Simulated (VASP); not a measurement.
# Which magnetic order does Mn3GeC take?, part 2 of 6

Wanted: the lowest of several collinear orders of Mn3GeC. The start is a cell from a database of measured crystal structures.

VASP 6.6.1, plane waves and PAW; the level of theory is named at each step.

So far. Step 2 (Relax in the ferromagnetic state): The run met its time limit with a largest force of 0.06 eV/Å at its last finished step, so it is continued. Step 3 (Going on with the relaxation): The run met its time limit with a largest force of 0.04 eV/Å at its last finished step, short of the threshold.

## 4. Magnetic order, start order fm, signs ++++++ (continued)

Level of this step: r2SCAN, DFT+U (Mn d 3 eV), spin-polarised, from parallel moments; plane waves and PAW (Ge, Mn, C) (VASP).

OUTCAR, selected parts (step 4):

```text
ion  position               nearest neighbor table
   1  0.250  0.750  0.500-   5 2.86   6 2.86   7 2.86   8 2.86   3 3.01   4 3.01   4 3.01   3 3.01

  LATTYP: Found a body centered tetragonal cell.
 ALAT       =     6.0235912950
 C/A-ratio  =     1.4163742355

 Subroutine GETGRP returns: Found 16 space group operations
 (whereof  8 operations were pure point group operations)

The static configuration has the point symmetry C_4h.
 The point group associated with its full space group is D_4h.

 Found     18 irreducible k-points:

   k-points           NKPTS =     18   k-points in BZ     NKDIM =     18   number of bands    NBANDS=     49

   dimension x,y,z NGX =    32 NGY =   32 NGZ =   32
   dimension x,y,z NGXF=    64 NGYF=   64 NGZF=   64

   ENCUT  =  480.0 eV  35.28 Ry    5.94 a.u.  10.77 10.77 10.77*2*pi/ulx,y,z

   NELECT =      58.0000    total number of electrons

 k-points in reciprocal lattice and weights: Automatic mesh
   0.00000000  0.00000000  0.00000000       0.008
   0.20000000 -0.00000000  0.00000000       0.064
   0.40000000 -0.00000000  0.00000000       0.064
   0.20000000  0.20000000  0.00000000       0.064
   0.40000000  0.20000000  0.00000000       0.128
  -0.40000000  0.20000000 -0.00000000       0.128
  -0.20000000  0.20000000  0.00000000       0.032
   0.40000000  0.40000000  0.00000000       0.064
  -0.40000000  0.40000000  0.00000000       0.032
[...]
-0.40000000  0.40000000  0.40000000       0.032
  -0.40000000 -0.40000000  0.40000000       0.016

atom =   3  type =  2  l = 2

 onsite density matrix

spin component  1

  0.9263 -0.0000  0.0000  0.0000  0.0000
 -0.0000  0.9370  0.0000 -0.0000 -0.0000
  0.0000  0.0000  0.8651  0.0000  0.0000
  0.0000 -0.0000  0.0000  0.9370 -0.0000
  0.0000 -0.0000  0.0000 -0.0000  0.9245

spin component  2

  0.0203 -0.0000 -0.0000 -0.0000 -0.0000
 -0.0000  0.0417  0.0000  0.0000  0.0000
 -0.0000  0.0000  0.1460  0.0000 -0.0000
 -0.0000  0.0000  0.0000  0.0417 -0.0000
 -0.0000  0.0000 -0.0000 -0.0000  0.0594

 occupancies and eigenvectors

  o =  0.0203  v =  0.0000  0.0000  0.0000  0.0000  0.0000  1.0000  0.0000  0.0000  0.0000  0.0000      0.0000  0.0000  0.0000  0.0000  0.0000  0.0000  0.0000  0.0000  0.0000  0.0000
  o =  0.0417  v =  0.0000  0.0000  0.0000  0.0000  0.0000  0.0000 -1.0000 -0.0000  0.0028 -0.0000      0.0000  0.0000  0.0000  0.0000  0.0000  0.0000  0.0000  0.0000  0.0000  0.0000
  o =  0.0417  v =  0.0000  0.0000  0.0000  0.0000  0.0000  0.0000 -0.0028  0.0000 -1.0000  0.0000      0.0000  0.0000  0.0000  0.0000  0.0000  0.0000  0.0000  0.0000  0.0000  0.0000
  o =  0.0594  v =  0.0000  0.0000  0.0000  0.0000  0.0000 -0.0000 -0.0000  0.0000  0.0000  1.0000      0.0000  0.0000  0.0000  0.0000  0.0000  0.0000  0.0000  0.0000  0.0000  0.0000
  o =  0.1460  v =  0.0000  0.0000  0.0000  0.0000  0.0000  0.0000 -0.0000 -1.0000  0.0000  0.0000      0.0000  0.0000  0.0000  0.0000  0.0000  0.0000  0.0000  0.0000  0.0000  0.0000
  o =  0.8651  v =  0.0000 -0.0000  1.0000 -0.0000  0.0000  0.0000  0.0000  0.0000  0.0000  0.0000      0.0000  0.0000  0.0000  0.0000  0.0000  0.0000  0.0000  0.0000  0.0000  0.0000
  o =  0.9245  v =  0.0000 -0.0000  0.0000  0.0000 -1.0000  0.0000  0.0000  0.0000  0.0000  0.0000      0.0000  0.0000  0.0000  0.0000  0.0000  0.0000  0.0000  0.0000  0.0000  0.0000
  o =  0.9263  v =  1.0000  0.0000  0.0000  0.0000  0.0000  0.0000  0.0000  0.0000  0.0000  0.0000      0.0000  0.0000  0.0000  0.0000  0.0000  0.0000  0.0000  0.0000  0.0000  0.0000
  o =  0.9370  v =  0.0000  0.0802  0.0000  0.9968  0.0000  0.0000  0.0000  0.0000  0.0000  0.0000      0.0000  0.0000  0.0000  0.0000  0.0000  0.0000  0.0000  0.0000  0.0000  0.0000
  o =  0.9370  v =  0.0000 -0.9968 -0.0000  0.0802  0.0000  0.0000  0.0000  0.0000  0.0000  0.0000      0.0000  0.0000  0.0000  0.0000  0.0000  0.0000  0.0000  0.0000  0.0000  0.0000

atom =   4  type =  2  l = 2

 onsite density matrix

spin component  1

  0.9263  0.0000  0.0000  0.0000 -0.0000
  0.0000  0.9370  0.0000 -0.0000 -0.0000
  0.0000  0.0000  0.8651  0.0000  0.0000
  0.0000 -0.0000  0.0000  0.9370 -0.0000
 -0.0000 -0.0000  0.0000 -0.0000  0.9245

spin component  2

  0.0203 -0.0000 -0.0000 -0.0000  0.0000
 -0.0000  0.0417 -0.0000  0.0000 -0.0000
 -0.0000 -0.0000  0.1460 -0.0000  0.0000
 -0.0000  0.0000 -0.0000  0.0417 -0.0000
  0.0000 -0.0000  0.0000 -0.0000  0.0594

 occupancies and eigenvectors

  o =  0.0203  v =  0.0000  0.0000  0.0000  0.0000  0.0000  1.0000  0.0000  0.0000  0.0000 -0.0000      0.0000  0.0000  0.0000  0.0000  0.0000  0.0000  0.0000  0.0000  0.0000  0.0000
  o =  0.0417  v =  0.0000  0.0000  0.0000  0.0000  0.0000  0.0000 -0.0225 -0.0000 -0.9997  0.0000      0.0000  0.0000  0.0000  0.0000  0.0000  0.0000  0.0000  0.0000  0.0000  0.0000
  o =  0.0417  v =  0.0000  0.0000  0.0000  0.0000  0.0000 -0.0000  0.9997  0.0000 -0.0225  0.0000      0.0000  0.0000  0.0000  0.0000  0.0000  0.0000  0.0000  0.0000  0.0000  0.0000
  o =  0.0594  v =  0.0000  0.0000  0.0000  0.0000  0.0000 -0.0000  0.0000  0.0000 -0.0000 -1.0000      0.0000  0.0000  0.0000  0.0000  0.0000  0.0000  0.0000  0.0000  0.0000  0.0000
  o =  0.1460  v =  0.0000  0.0000  0.0000  0.0000  0.0000  0.0000  0.0000 -1.0000 -0.0000 -0.0000      0.0000  0.0000  0.0000  0.0000  0.0000  0.0000  0.0000  0.0000  0.0000  0.0000
  o =  0.8651  v =  0.0000  0.0000  1.0000 -0.0000 -0.0000  0.0000  0.0000  0.0000  0.0000  0.0000      0.0000  0.0000  0.0000  0.0000  0.0000  0.0000  0.0000  0.0000  0.0000  0.0000
  o =  0.9245  v =  0.0000  0.0000  0.0000 -0.0000  1.0000  0.0000  0.0000  0.0000  0.0000  0.0000      0.0000  0.0000  0.0000  0.0000  0.0000  0.0000  0.0000  0.0000  0.0000  0.0000
  o =  0.9263  v =  1.0000  0.0000  0.0000  0.0000  0.0000  0.0000  0.0000  0.0000  0.0000  0.0000      0.0000  0.0000  0.0000  0.0000  0.0000  0.0000  0.0000  0.0000  0.0000  0.0000
  o =  0.9370  v =  0.0000 -0.9102  0.0000 -0.4141  0.0000  0.0000  0.0000  0.0000  0.0000  0.0000      0.0000  0.0000  0.0000  0.0000  0.0000  0.0000  0.0000  0.0000  0.0000  0.0000
  o =  0.9370  v =  0.0000  0.4141 -0.0000 -0.9102 -0.0000  0.0000  0.0000  0.0000  0.0000  0.0000      0.0000  0.0000  0.0000  0.0000  0.0000  0.0000  0.0000  0.0000  0.0000  0.0000

atom =   5  type =  2  l = 2

 onsite density matrix

spin component  1

  0.8878 -0.0000  0.0252  0.0000  0.0000
 -0.0000  0.9301  0.0000  0.0061 -0.0000
  0.0252  0.0000  0.9095  0.0000  0.0000
  0.0000  0.0061  0.0000  0.9301  0.0000
  0.0000 -0.0000  0.0000  0.0000  0.9346

spin component  2

  0.1101  0.0000 -0.0526 -0.0000 -0.0000
  0.0000  0.0502 -0.0000 -0.0091 -0.0000
 -0.0526 -0.0000  0.0535 -0.0000  0.0000
[...]
occupancies and eigenvectors

  o =  0.0220  v =  0.0000  0.0000  0.0000  0.0000  0.0000 -0.5130  0.0000  0.8584 -0.0000 -0.0000      0.0000  0.0000  0.0000  0.0000  0.0000  0.0000  0.0000  0.0000  0.0000  0.0000
  o =  0.0412  v =  0.0000  0.0000  0.0000  0.0000  0.0000  0.0000  0.7071 -0.0000 -0.7071 -0.0000      0.0000  0.0000  0.0000  0.0000  0.0000  0.0000  0.0000  0.0000  0.0000  0.0000
  o =  0.0436  v =  0.0000  0.0000  0.0000  0.0000  0.0000  0.0000 -0.0000 -0.0000  0.0000 -1.0000      0.0000  0.0000  0.0000  0.0000  0.0000  0.0000  0.0000  0.0000  0.0000  0.0000
  o =  0.0593  v =  0.0000  0.0000  0.0000  0.0000  0.0000  0.0000  0.7071 -0.0000  0.7071  0.0000      0.0000  0.0000  0.0000  0.0000  0.0000  0.0000  0.0000  0.0000  0.0000  0.0000
  o =  0.1415  v =  0.0000  0.0000  0.0000  0.0000  0.0000 -0.8584  0.0000 -0.5130  0.0000 -0.0000      0.0000  0.0000  0.0000  0.0000  0.0000  0.0000  0.0000  0.0000  0.0000  0.0000
  o =  0.8712  v =  0.8352  0.0000  0.5500 -0.0000  0.0000  0.0000  0.0000  0.0000  0.0000  0.0000      0.0000  0.0000  0.0000  0.0000  0.0000  0.0000  0.0000  0.0000  0.0000  0.0000
  o =  0.9240  v =  0.0000  0.7071 -0.0000  0.7071  0.0000  0.0000  0.0000  0.0000  0.0000  0.0000      0.0000  0.0000  0.0000  0.0000  0.0000  0.0000  0.0000  0.0000  0.0000  0.0000
  o =  0.9261  v =  0.5500 -0.0000 -0.8352  0.0000 -0.0000  0.0000  0.0000  0.0000  0.0000  0.0000      0.0000  0.0000  0.0000  0.0000  0.0000  0.0000  0.0000  0.0000  0.0000  0.0000
  o =  0.9346  v =  0.0000  0.0000 -0.0000 -0.0000  1.0000  0.0000  0.0000  0.0000  0.0000  0.0000      0.0000  0.0000  0.0000  0.0000  0.0000  0.0000  0.0000  0.0000  0.0000  0.0000
  o =  0.9363  v =  0.0000 -0.7071  0.0000  0.7071  0.0000  0.0000  0.0000  0.0000  0.0000  0.0000      0.0000  0.0000  0.0000  0.0000  0.0000  0.0000  0.0000  0.0000  0.0000  0.0000

 average (electrostatic) potential at core
       1 -35.2127       2 -35.2127       3 -50.3909       4 -50.3909       5 -50.3754
       6 -50.3754       7 -50.3754       8 -50.3754       9 -51.2467      10 -51.2467

 E-fermi :   5.4665

 spin component 1
 k-point     1 :       0.0000    0.0000    0.0000
  band No.  band energies     occupation
    ...
     39       1.8126      1.00000
     40       2.7587      1.00000
     41       3.6553      1.00000
     42       3.6554      1.00000
     43       3.7217      1.00000
     44       6.1079      0.00000
     45       6.2638      0.00000
     46       6.2638      0.00000
     47       7.6312      0.00000
     48       7.6721      0.00000
    ...

 k-point     2 :       0.2000   -0.0000    0.0000
  band No.  band energies     occupation
    ...
     39       2.2686      1.00000
     40       3.3814      1.00000
     41       4.0398      1.00000
     42       4.0606      1.00000
     43       4.8581      1.00000
     44       5.5681      0.00204
     45       6.1723      0.00000
     46       6.2816      0.00000
     47       8.3689      0.00000
     48       8.3911      0.00000
    ...

 k-point     3 :       0.4000   -0.0000    0.0000
  band No.  band energies     occupation
    ...
     38       2.3355      1.00000
     39       2.6216      1.00000
     40       3.2426      1.00000
     41       5.0004      1.00000
     42       5.0464      1.00000
     43       5.9336      0.00000
     44       5.9502      0.00000
     45       6.1350      0.00000
     46       7.0056      0.00000
     47       9.0272      0.00000
    ...

 k-point     4 :       0.2000    0.2000    0.0000
  band No.  band energies     occupation
    ...
     38       2.9761      1.00000
     39       2.9761      1.00000
     40       3.5068      1.00000
     41       3.7121      1.00000
     42       5.0289      1.00000
     43       5.5496      0.00936
     44       5.9675      0.00000
     45       6.3361      0.00000
     46       6.5273      0.00000
     47       8.7669      0.00000
    ...

 k-point     5 :       0.4000    0.2000    0.0000
  band No.  band energies     occupation
    ...
     38       2.8294      1.00000
     39       3.1777      1.00000
     40       3.4629      1.00000
     41       4.5929      1.00000
     42       5.4053      0.95825
     43       6.2884      0.00000
     44       6.4872      0.00000
     45       6.5834      0.00000
     46       7.0827      0.00000
     47       9.0283      0.00000
    ...

 k-point     6 :      -0.4000    0.2000   -0.0000
  band No.  band energies     occupation
    ...
     38       2.8886      1.00000
     39       3.4341      1.00000
     40       3.6697      1.00000
     41       4.4596      1.00000
     42       5.3065      1.00000
     43       5.7383      0.00000
     44       5.8205      0.00000
     45       6.4746      0.00000
     46       6.6124      0.00000
     47       8.7509      0.00000
    ...

  Total        0.0130571      0.0130571      0.1085238      0.0000000      0.0000000      0.0000000
  in kB        0.1351585      0.1351585      1.1233656      0.0000000      0.0000000      0.0000000
  external PRESSURE =       0.4645608 kB  Pullay stress =       0.0000000 kB

  energy-cutoff  :      480.00
  volume of cell :      154.78
      direct lattice vectors                 reciprocal lattice vectors
    -3.011795648  3.011795648  4.265829758     0.000000000  0.166013919  0.117210491
     3.011795648 -3.011795648  4.265829758     0.166013919  0.000000000  0.117210491
     3.011795648  3.011795648 -4.265829758     0.166013919  0.166013919  0.000000000

 POSITION                                       TOTAL-FORCE (eV/Angst)
 -----------------------------------------------------------------------------------
      3.01180     -0.00000      2.13291        -0.000000     -0.000000      0.000000
     -0.00000      3.01180      2.13291        -0.000000     -0.000000      0.000000
      0.00000      0.00000      6.39874        -0.000000     -0.000000      0.000000
      0.00000      0.00000      2.13291        -0.000000     -0.000000      0.000000
      1.34981      1.66198      4.26583         0.025552     -0.025552      0.000000
      1.66198     -1.34981      4.26583        -0.025552     -0.025552     -0.000000
      1.66198      1.34981      0.00000        -0.025552      0.025552      0.000000
      1.34981      4.36161      0.00000         0.025552      0.025552      0.000000
      0.00000      0.00000      4.26583        -0.000000     -0.000000      0.000000
      0.00000      0.00000      0.00000        -0.000000     -0.000000      0.000000
 -----------------------------------------------------------------------------------
    total drift:                               -0.000000     -0.000000     -0.000000

  FREE ENERGIE OF THE ION-ELECTRON SYSTEM (eV)
  ---------------------------------------------------
  free  energy   TOTEN  =      -128.5623652991 eV

  energy  without entropy=     -128.5587499888  energy(sigma->0) =     -128.56055764

 total charge
# of ion       s       p       d       tot
------------------------------------------
    1        1.191   1.154   0.030   2.374
    2        1.191   1.154   0.030   2.374
    3        0.290   0.307   4.880   5.478
    4        0.290   0.307   4.880   5.478
    5        0.291   0.308   4.881   5.480
    6        0.291   0.308   4.881   5.480
    7        0.291   0.308   4.881   5.480
    8        0.291   0.308   4.881   5.480
    9        0.881   1.500   0.000   2.381
   10        0.881   1.500   0.000   2.381
--------------------------------------------------
tot          5.890   7.152  29.345  42.388

 magnetization (x)
# of ion       s       p       d       tot
------------------------------------------
    1        0.074  -0.304   0.011  -0.220
    2        0.074  -0.304   0.011  -0.220
    3        0.071   0.040   4.272   4.384
    4        0.071   0.040   4.272   4.384
    5        0.071   0.040   4.276   4.388
    6        0.071   0.040   4.276   4.388
    7        0.071   0.040   4.276   4.388
    8        0.071   0.040   4.276   4.388
    9       -0.022  -0.237   0.000  -0.259
   10       -0.022  -0.237   0.000  -0.259
--------------------------------------------------
tot          0.531  -0.840  25.669  25.360

[... 6 further parts left out ...]
```

The magnetic state follows from one typed start and may not be the lowest. The k-mesh is coarse for a metal. A U on the itinerant d states of such a compound is hard to justify; it moves the bands at the Fermi level and favours large moments. The PAW data sets were made with PBE, which is usual practice but a small mismatch for other functionals. The data sets Ge and Mn keep the semicore shell frozen, which is cheaper and a little less accurate.

This step gave:

```
electronic cycles                                 : 17
electrons                                         : 58
free energy (TOTEN)                               : -128.5624 eV
energy at zero smearing                           : -128.5606 eV
Fermi energy                                      : 5.466 eV
moment of the cell, from the last line of the log : 25.87 μB
labelled metallic, from the levels on this mesh   : yes
```

Spin moment in the PAW sphere by atom:

```
atom  spin moment in the PAW sphere (μB)
 Ge1                               -0.22
 Ge2                               -0.22
 Mn3                                4.38
 Mn4                                4.38
 Mn5                                4.39
 Mn6                                4.39
 Mn7                                4.39
 Mn8                                4.39
  C9                               -0.26
 C10                               -0.26
```

Spin density in the ac plane of the conventional cell at fractional y = 0.000, with atoms of Ge and Mn and C within 0.2 Å of it.

Values in e/Å³, 13 rows by 16 columns, each cell a mean:
```
-0.2 -0.1  0.0  0.0  0.0  0.0  0.0  0.0  0.0  0.0  0.0  0.0  0.0  0.0 -0.1 -0.1
 0.1  0.1  0.0  0.0  0.0  0.0  0.0  0.0  0.0  0.0  0.0  0.0  0.0  0.0  0.0  0.1
 2.8  1.3  0.3  0.0  0.0  0.0  0.0  0.0  0.0  0.0  0.0  0.0  0.0  0.1  0.7  2.3
 3.9  1.8  0.3  0.0  0.0  0.0  0.0  0.0  0.0  0.0  0.0  0.0  0.0  0.1  0.9  3.2
 0.3  0.2  0.1  0.0  0.0  0.0  0.0  0.0  0.0  0.0  0.0  0.0  0.0  0.0  0.1  0.3
-0.1 -0.1  0.0  0.0  0.0  0.0  0.0  0.0  0.0  0.0  0.0  0.0  0.0  0.0 -0.1 -0.1
-0.2 -0.1  0.0  0.0  0.0  0.0  0.0  0.0  0.0  0.0  0.0  0.0  0.0  0.0 -0.1 -0.2
-0.1  0.0  0.0  0.0  0.0  0.0  0.0  0.0  0.0  0.0  0.0  0.0  0.0  0.0  0.0 -0.1
 0.8  0.4  0.1  0.0  0.0  0.0  0.0  0.0  0.0  0.0  0.0  0.0  0.0  0.1  0.2  0.7
 4.7  2.2  0.4  0.1  0.0  0.0  0.0  0.0  0.0  0.0  0.0  0.0  0.0  0.2  1.1  3.7
 1.7  0.8  0.2  0.0  0.0  0.0  0.0  0.0  0.0  0.0  0.0  0.0  0.0  0.1  0.4  1.3
 0.0  0.0  0.0  0.0  0.0  0.0  0.0  0.0  0.0  0.0  0.0  0.0  0.0  0.0  0.0  0.0
-0.2 -0.1  0.0  0.0  0.0  0.0  0.0  0.0  0.0  0.0  0.0  0.0  0.0  0.0 -0.1 -0.2
```
Columns run along a (6.0 Å), rows up along c (8.5 Å), edges of the conventional cell, whose origin can differ from the input's. Atoms in or near the plane, at fractional coordinates: Ge at (0.50, 0.25), Ge at (0.50, 0.75), Mn at (0.00, 0.75), Mn at (0.00, 0.25), C at (0.00, 0.50), C at (0.00, 0.00).

Valence density in the ac plane of the conventional cell at fractional y = 0.000, with atoms of Ge and Mn and C within 0.2 Å of it. It is the smooth field of the valence electrons, not physical close to the nuclei.

Ten steps, logarithmic in the rise over the least value, from '0' (-0.1 e/Å³) to '9' (5.6 e/Å³), each cell a mean:
```
76543322222333467
65433333333333456
54433333443333345
54333344444333345
87433344344433358
98533443024433479
98533444234433469
76433344444433356
54333334444333344
55433333333333345
76543333333333456
77543322222333567
76543322222333467
65433333333333456
54433333443333345
54333344444333345
87433344344433358
98533443024433479
98533444234433469
76433344444433356
54333334444333344
55433333333333345
76543333333333456
77543322222333567
```
Columns run along a (6.0 Å), rows up along c (8.5 Å), edges of the conventional cell, whose origin can differ from the input's. Atoms in or near the plane, at fractional coordinates: Ge at (0.50, 0.25), Ge at (0.50, 0.75), Mn at (0.00, 0.75), Mn at (0.00, 0.25), C at (0.00, 0.50), C at (0.00, 0.00).

The largest moment at the end is 4.39 μB, and the moments of the cell sum to 25.87 μB.

Wall times in the study that this comes from, which may hold more runs than are used here (VASP, Mn3GeC, 10 atoms, k-mesh 5×5×5, cutoff 480 eV), all on 2 MPI ranks of Intel Xeon Platinum 8375C at 2.90GHz (Ice Lake), shared host:

| run | level | runs | wall time |
| --- | --- | --- | --- |
| SCF | r2SCAN+U, spin-polarised | 5 | 3.5 to 7.6 min each |
| SCF | r2SCAN+U | 1 | 3.3 min |
| SCF (altered settings) | r2SCAN+U, spin-polarised | 1 | 3.3 min |

[end of part 2 of 6]

[Lines on the potential files, build, host, timing and source positions are cut from VASP's logs without a mark.]

[Logs are printed without paths, hosts, clocks, repeated set-up lines and the standing remarks that a program may print on its own settings, such as how far it seeks lower states.]

[Hosts, paths, dates, database ids (printed as entryN), source tags and the programs' standing remarks are cut or masked in the printed files.]

[In band tables of VASP the shares of atoms and orbitals are scaled to a sum of 1 inside the atoms' spheres.]

[Runs that stopped without an error message from VASP are left out.]
